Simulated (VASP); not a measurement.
RuRh: equation of state with r2SCAN

RuRh:

```
Rh Ru
1.0
     2.71208    0.00000    0.00000
    -1.35604    2.34873    0.00000
     0.00000    0.00000    4.29043
Rh Ru
1 1
Direct
  0.66667 0.33333 0.00000
  0.00000 0.00000 0.50000
```

The cell comes from a database or a generator and needn't be the stable form of this composition.

| Quantity | Value |
| --- | --- |
| Program | VASP 6.6.1 |
| Task | equation of state |
| Functional | r2SCAN |
| Potentials or basis | VASP PAW PBE potentials, release 64 (Rh_pv, Ru_pv) |
| Cutoff | 520 eV |
| k mesh | 10 × 10 × 6 |
| Occupations | fermi-dirac, width 0.05 eV |
| Spin | no spin polarisation |

```
Equilibrium volume                        : 13.67 Å³/atom
Bulk modulus at fixed shape and positions : 310 GPa
Pressure derivative of the bulk modulus   : 5.0 (rough: it moves with the points fitted)
```

Energy against volume, from the lowest point:
```
volume (Å³/atom)  energy (meV/atom)
          13.118              23.45
          13.392               5.75
          13.665               0.00
          13.938               4.87
          14.212              19.14
```

All runs of the series together: 4.9 min on 1 thread of Intel(R) Xeon(R) 6975P-C (Granite Rapids) (shared host).

Caveat: the cell was scaled at fixed shape and fractional positions, which overstates the stiffness of a crystal with free parameters, most of all of layers and chains; the PAW data sets were made with another functional, which shifts forces and pressure a little.
